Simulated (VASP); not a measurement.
# Ba3AsN (Pm-3m) in VASP: relaxation of the atoms with PBEsol

Aim: the relaxation of the atoms of Ba3AsN with PBEsol.

All numbers are computed with VASP 6.6.1; they aren't measurements. Logs are shortened: lines on timing, memory, paths and dates and some standing lists are left out, and cuts for length are marked.

### 1 The cell of the first run

Symmetry: Pm-3m, No. 221, cubic system. Conventional cell: a = 5.488 Å, b = 5.488 Å, c = 5.488 Å, α = 90.00°, β = 90.00°, γ = 90.00°. Ba (site symmetry 4/mmm) has 2 N at 2.74 Å within 3.6 Å. Within 5.1 Å of As (site symmetry m-3m) lie 12 Ba at 3.88 Å and 8 N at 4.75 Å. Within 3.6 Å of N (site symmetry m-3m) lie 6 Ba at 2.74 Å.

### 2 Relaxation of the atoms, PBEsol

File INCAR:

```
PREC     = Accurate       # precision mode
ENCUT    = 520            # plane-wave cutoff, eV
EDIFF    = 1E-7           # SCF threshold, eV
ISMEAR   = 0              # smearing method
SIGMA    = 0.01           # smearing width, eV
LREAL    = False          # projectors in reciprocal space
LASPH    = True           # aspherical terms in the spheres
NELM     = 120            # most SCF steps
ALGO     = Normal         # electronic algorithm
ISIF     = 2              # what is computed and relaxed
LWAVE    = False          # write WAVECAR
LCHARG   = False          # write CHGCAR
GGA      = PS             # functional
IBRION   = 2              # ionic algorithm
NSW      = 80             # ionic steps
EDIFFG   = -0.005         # ionic threshold
GGA_COMPAT= False        
NELMIN   = 4
```

File KPOINTS:

```
Automatic mesh
0
Gamma
  3 3 3
```

File POSCAR:

```
Ba3AsN
1.0
    5.4875850000      0.0000000000      0.0000000000
    0.0000000000      5.4875850000      0.0000000000
    0.0000000000      0.0000000000      5.4875850000
Ba As N
3 1 1
Direct
    0.0000000000      0.5000000000      0.5000000000
    0.5000000000      0.0000000000      0.5000000000
    0.5000000000      0.5000000000      0.0000000000
    0.0000000000      0.0000000000      0.0000000000
    0.5000000000      0.5000000000      0.5000000000
```

Potentials or basis: VASP PAW PBE potentials, release 64 (Ba_sv, As, N).

Run with:

```bash
$ cat potpaw_PBE.64/Ba_sv/POTCAR potpaw_PBE.64/As/POTCAR potpaw_PBE.64/N/POTCAR > POTCAR
$ mpirun -np 1 vasp_std > vasp.out
```

OUTCAR:

```text
PREC = Accurate
   ENCUT = 520
   EDIFF = 1E-7
   ISMEAR = 0
   LREAL = False
   LASPH = True
   NELM = 120
   ISIF = 2
   GGA = PS
   IBRION = 2
   NSW = 80
   EDIFFG = -0.005
   NELMIN = 4

 ion  position               nearest neighbor table
   1  0.000  0.500  0.500-   5 2.74   5 2.74   2 3.88   3 3.88   2 3.88   2 3.88   3 3.88   3 3.88
                             3 3.88   2 3.88
   2  0.500  0.000  0.500-   5 2.74   5 2.74   1 3.88   3 3.88   1 3.88   3 3.88   3 3.88   3 3.88
                             1 3.88   1 3.88
   3  0.500  0.500  0.000-   5 2.74   5 2.74   1 3.88   1 3.88   2 3.88   2 3.88   2 3.88   2 3.88
                             1 3.88   1 3.88
   4  0.000  0.000  0.000-
   5  0.500  0.500  0.500-   1 2.74   2 2.74   3 2.74   3 2.74   2 2.74   1 2.74

  LATTYP: Found a simple cubic cell.
 ALAT       =     5.4875850000

  Lattice vectors:

 A1 = (   5.4875850000,   0.0000000000,   0.0000000000)
 A2 = (   0.0000000000,   5.4875850000,   0.0000000000)
 A3 = (   0.0000000000,   0.0000000000,   5.4875850000)

Analysis of symmetry for initial positions (statically):
=====================================================================
 Subroutine PRICEL returns:
 Original cell was already a primitive cell.

 Routine SETGRP: Setting up the symmetry group for a
 simple cubic supercell.

 Subroutine GETGRP returns: Found 48 space group operations
 (whereof 48 operations were pure point group operations)
 out of a pool of 48 trial point group operations.

The static configuration has the point symmetry O_h .

Analysis of symmetry for dynamics (positions and initial velocities):
=====================================================================
 Subroutine PRICEL returns:
 Original cell was already a primitive cell.

 Routine SETGRP: Setting up the symmetry group for a
 simple cubic supercell.

 Subroutine GETGRP returns: Found 48 space group operations
 (whereof 48 operations were pure point group operations)
 out of a pool of 48 trial point group operations.

The dynamic configuration has the point symmetry O_h .

 Subroutine INISYM returns: Found 48 space group operations
 (whereof 48 operations are pure point group operations),
 and found     1 'primitive' translations

----------------------------------------------------------------------------------------

                                     Primitive cell

  volume of cell :     165.2509

  direct lattice vectors                    reciprocal lattice vectors
     5.487585000  0.000000000  0.000000000     0.182229524  0.000000000  0.000000000
     0.000000000  5.487585000  0.000000000     0.000000000  0.182229524  0.000000000
     0.000000000  0.000000000  5.487585000     0.000000000  0.000000000  0.182229524

  length of vectors
     5.487585000  5.487585000  5.487585000     0.182229524  0.182229524  0.182229524

  position of ions in fractional coordinates (direct lattice)
     0.000000000  0.500000000  0.500000000
     0.500000000  0.000000000  0.500000000
     0.500000000  0.500000000  0.000000000
     0.000000000  0.000000000  0.000000000
     0.500000000  0.500000000  0.500000000

  ion indices of the primitive-cell ions
   primitive index   ion index
                 1           1
                 2           2
                 3           3
                 4           4
                 5           5

----------------------------------------------------------------------------------------

 KPOINTS: Automatic mesh

Automatic generation of k-mesh.
 Grid dimensions read from file:
 generate k-points for:    3    3    3

 Generating k-lattice:

  Cartesian coordinates                     Fractional coordinates (reciprocal lattice)
     0.060743175  0.000000000  0.000000000     0.333333333  0.000000000  0.000000000
     0.000000000  0.060743175  0.000000000     0.000000000  0.333333333  0.000000000
     0.000000000  0.000000000  0.060743175     0.000000000  0.000000000  0.333333333

  Length of vectors
     0.060743175  0.060743175  0.060743175

  Shift w.r.t. Gamma in fractional coordinates (k-lattice)
     0.000000000  0.000000000  0.000000000

 Subroutine IBZKPT returns following result:
 ===========================================

 Found      4 irreducible k-points:

 Following reciprocal coordinates:
            Coordinates               Weight
  0.000000  0.000000  0.000000      1.000000
  0.333333  0.000000  0.000000      6.000000
  0.333333  0.333333  0.000000     12.000000
  0.333333  0.333333  0.333333      8.000000
   k-points           NKPTS =      4   k-points in BZ     NKDIM =      4   number of bands    NBANDS=     24
   number of dos      NEDOS =    301   number of ions     NIONS =      5
   total plane-waves  NPLWV =  74088
   dimension x,y,z NGX =    42 NGY =   42 NGZ =   42
   dimension x,y,z NGXF=    84 NGYF=   84 NGZF=   84
   ions per type =               3   1   1
   NGX,Y,Z   is equivalent  to a cutoff of  12.72, 12.72, 12.72 a.u.
   NGXF,Y,Z  is equivalent  to a cutoff of  25.45, 25.45, 25.45 a.u.
 SYSTEM =  unknown system
   PREC   = accura    normal or accurate (medium, high low for compatibility)
   ISTART =      0    job   : 0-new  1-cont  2-samecut
   ICHARG =      2    charge: 1-file 2-atom 10-const
   ISPIN  =      1    spin polarized calculation?
   LNONCOLLINEAR =      F non collinear calculations
   LSORBIT =      F    spin-orbit coupling
   LASPH  =      T    aspherical Exc in radial PAW
   ENCUT  =  520.0 eV  38.22 Ry    6.18 a.u.  10.20 10.20 10.20*2*pi/ulx,y,z
   NELM   =    120;   NELMIN=  4; NELMDL= -5     # of ELM steps
   EDIFF  = 0.1E-06   stopping-criterion for ELM
   LREAL  =      F    real-space projection
   EDIFFG = -.5E-02   stopping-criterion for IOM
   NSW    =     80    number of steps for IOM
   IBRION =      2    ionic relax: 0-MD 1-quasi-New 2-CG
   NFREE  =      1    steps in history (QN), initial steepest desc. (CG)
   ISIF   =      2    stress and relaxation
   ISYM   =      2    0-nonsym 1-usesym 2-fastsym
   POTIM  = 0.5000    time-step for ionic-motion
   TEBEG  =    0.0;   TEEND  =   0.0 temperature during run
   PSTRESS=    0.0 pullay stress
   NELECT =      40.0000    total number of electrons
   NUPDOWN=      -1.0000    fix difference up-down
   EMIN   =  10.00;   EMAX   =-10.00  energy-range for DOS
   EFERMI =   0.00;   METHOD = LEGACY
   ISMEAR =     0;   SIGMA  =   0.01  broadening in eV -4-tet -1-fermi 0-gaus
   EFERMI_NEDOS =   21; number of points for ismear=-14 and -15
   IALGO  =     38    algorithm
   IMIX   =      4    mixing-type and parameters
     AMIX     =   0.40;   BMIX     =  1.00
     AMIX_MAG =   1.60;   BMIX_MAG =  1.00
  volume/ion in A,a.u.               =      33.05       223.03
  Fermi-wavevector in a.u.,A,eV,Ry     =   1.020266  1.928024 14.162895  1.040943
  Thomas-Fermi vector in A             =   2.153826
   LORBIT       =      0    0 simple, 1 ext, 2 COOP (PROOUT), +10 PAW based schemes
   GGA     = PS    functional components
   LHFCALC =     F    Hartree Fock is set to
   AEXX    =    0.0000 exact exchange contribution
   IVDW    =     0    specifies the selected vdW correction
   LEPSILON=     F    determine dielectric tensor
   LRPA    =     F    only Hartree local field effects (RPA)
 conjugate gradient relaxation of ions
 non-spin polarized calculation
 Gauss-broadening in eV      SIGMA  =   0.01
  energy-cutoff  :      520.00
  volume of cell :      165.25
 maximum number of plane-waves:      4457
 NGX is ok and might be reduce to    42
   NGX = 21   NGY = 21   NGZ = 21

 number of electron      40.0000000 magnetization

 Free energy of the ion-electron system (eV)
  ---------------------------------------------------
  ext. energy  EPLUGINS =         0.00000000
  ---------------------------------------------------
  free energy    TOTEN  =       -23.55573189 eV

  energy without entropy =      -23.55472776  energy(sigma->0) =      -23.55522983

 E-fermi :   2.6447     XC(G=0):  -8.8888

 val. band max:        2.6436532280   @ k =   0.0000   0.0000   0.0000
 cond. band min:       2.8690904124   @ k =   0.0000   0.0000   0.0000
 fundamental gap:      0.2254371844
 Fermi energy:         2.6447434713

 k-point     1 :       0.0000    0.0000    0.0000
  band No.  band energies     occupation
      1     -25.4042      2.00000
      2     -25.1680      2.00000
      3     -25.1680      2.00000
      4     -11.1034      2.00000
      5     -11.1034      2.00000
      6     -11.1034      2.00000
[... 16 lines left out ...]
     23       2.8691      0.00000
     24       3.1138      0.00000

 k-point     2 :       0.3333    0.0000    0.0000
  band No.  band energies     occupation
      1     -25.3547      2.00000
      2     -25.2175      2.00000
      3     -25.1674      2.00000
      4     -11.1609      2.00000
      5     -10.9691      2.00000
      6     -10.9691      2.00000
[... 16 lines left out ...]
     23       3.6046      0.00000
     24       4.6930      0.00000

 k-point     3 :       0.3333    0.3333    0.0000
  band No.  band energies     occupation
      1     -25.3128      2.00000
      2     -25.2256      2.00000
      3     -25.1990      2.00000
      4     -11.6397      2.00000
      5     -10.9860      2.00000
      6     -10.8189      2.00000
[... 16 lines left out ...]
     23       4.6918      0.00000
     24       4.8101      0.00000

 k-point     4 :       0.3333    0.3333    0.3333
  band No.  band energies     occupation
      1     -25.2843      2.00000
      2     -25.2247      2.00000
      3     -25.2247      2.00000
      4     -12.0642      2.00000
      5     -10.9953      2.00000
      6     -10.9517      2.00000
[... 16 lines left out ...]
     23       4.3303      0.00000
     24       5.1333      0.00000

------------------------ aborting loop because EDIFF is reached ----------------------------------------

  FORCE on cell =-STRESS in cart. coord.  units (eV):
  Direction    XX          YY          ZZ          XY          YZ          ZX
  --------------------------------------------------------------------------------------
  -------------------------------------------------------------------------------------
  Total       -1.9883833     -1.9883833     -1.9883833     -0.0000000     -0.0000000      0.0000000
  in kB      -19.2782194    -19.2782194    -19.2782194     -0.0000000     -0.0000000      0.0000000
  external PRESSURE =     -19.2782194 kB  Pullay stress =       0.0000000 kB

 VOLUME and BASIS-vectors are now :
 -----------------------------------------------------------------------------
  energy-cutoff  :      520.00
  volume of cell :      165.25
      direct lattice vectors                 reciprocal lattice vectors
     5.487585000  0.000000000  0.000000000     0.182229524  0.000000000  0.000000000
     0.000000000  5.487585000  0.000000000     0.000000000  0.182229524  0.000000000
     0.000000000  0.000000000  5.487585000     0.000000000  0.000000000  0.182229524

 POSITION                                       TOTAL-FORCE (eV/Angst)
 -----------------------------------------------------------------------------------
      0.00000      2.74379      2.74379         0.000000      0.000000      0.000000
      2.74379      0.00000      2.74379         0.000000      0.000000      0.000000
      2.74379      2.74379      0.00000         0.000000      0.000000      0.000000
      0.00000      0.00000      0.00000         0.000000      0.000000      0.000000
      2.74379      2.74379      2.74379         0.000000      0.000000      0.000000
 -----------------------------------------------------------------------------------
    total drift:                                0.000000     -0.000000      0.000000

  FREE ENERGIE OF THE ION-ELECTRON SYSTEM (eV)
  ---------------------------------------------------
  free  energy   TOTEN  =       -23.5557318892 eV

  energy  without entropy=      -23.5547277638  energy(sigma->0) =      -23.55522983

 reached required accuracy - stopping structural energy minimisation
```

It took 57 s on 1 thread of AMD EPYC 7R43 (Zen 3), shared host; peak memory 0.22 GiB.

Results:

| Item | Value |
| --- | --- |
| Free energy | -23.5557 eV |
| Pressure after relaxing | -1.9 GPa |
| Band gap on the k mesh | zero (filled and empty bands touch) |

Final structure:
```
Ba As N
1.0
     5.48759    0.00000    0.00000
     0.00000    5.48759    0.00000
     0.00000    0.00000    5.48759
Ba As N
3 1 1
Cartesian
  0.0000 2.7438 2.7438
  2.7438 0.0000 2.7438
  2.7438 2.7438 0.0000
  0.0000 0.0000 0.0000
  2.7438 2.7438 2.7438
```

Caveat: the k points lie up to 0.38 Å⁻¹ apart; the relaxation stopped at its first step, so nothing moved; semilocal functionals underestimate gaps, and a narrow one can read as zero; the PAW data sets were made with another functional, which shifts forces and pressure a little; spin-orbit coupling is left out, which moves the levels of the heavy elements.

The gap in the log of VASP goes by the Fermi energy; the results here count the filled bands.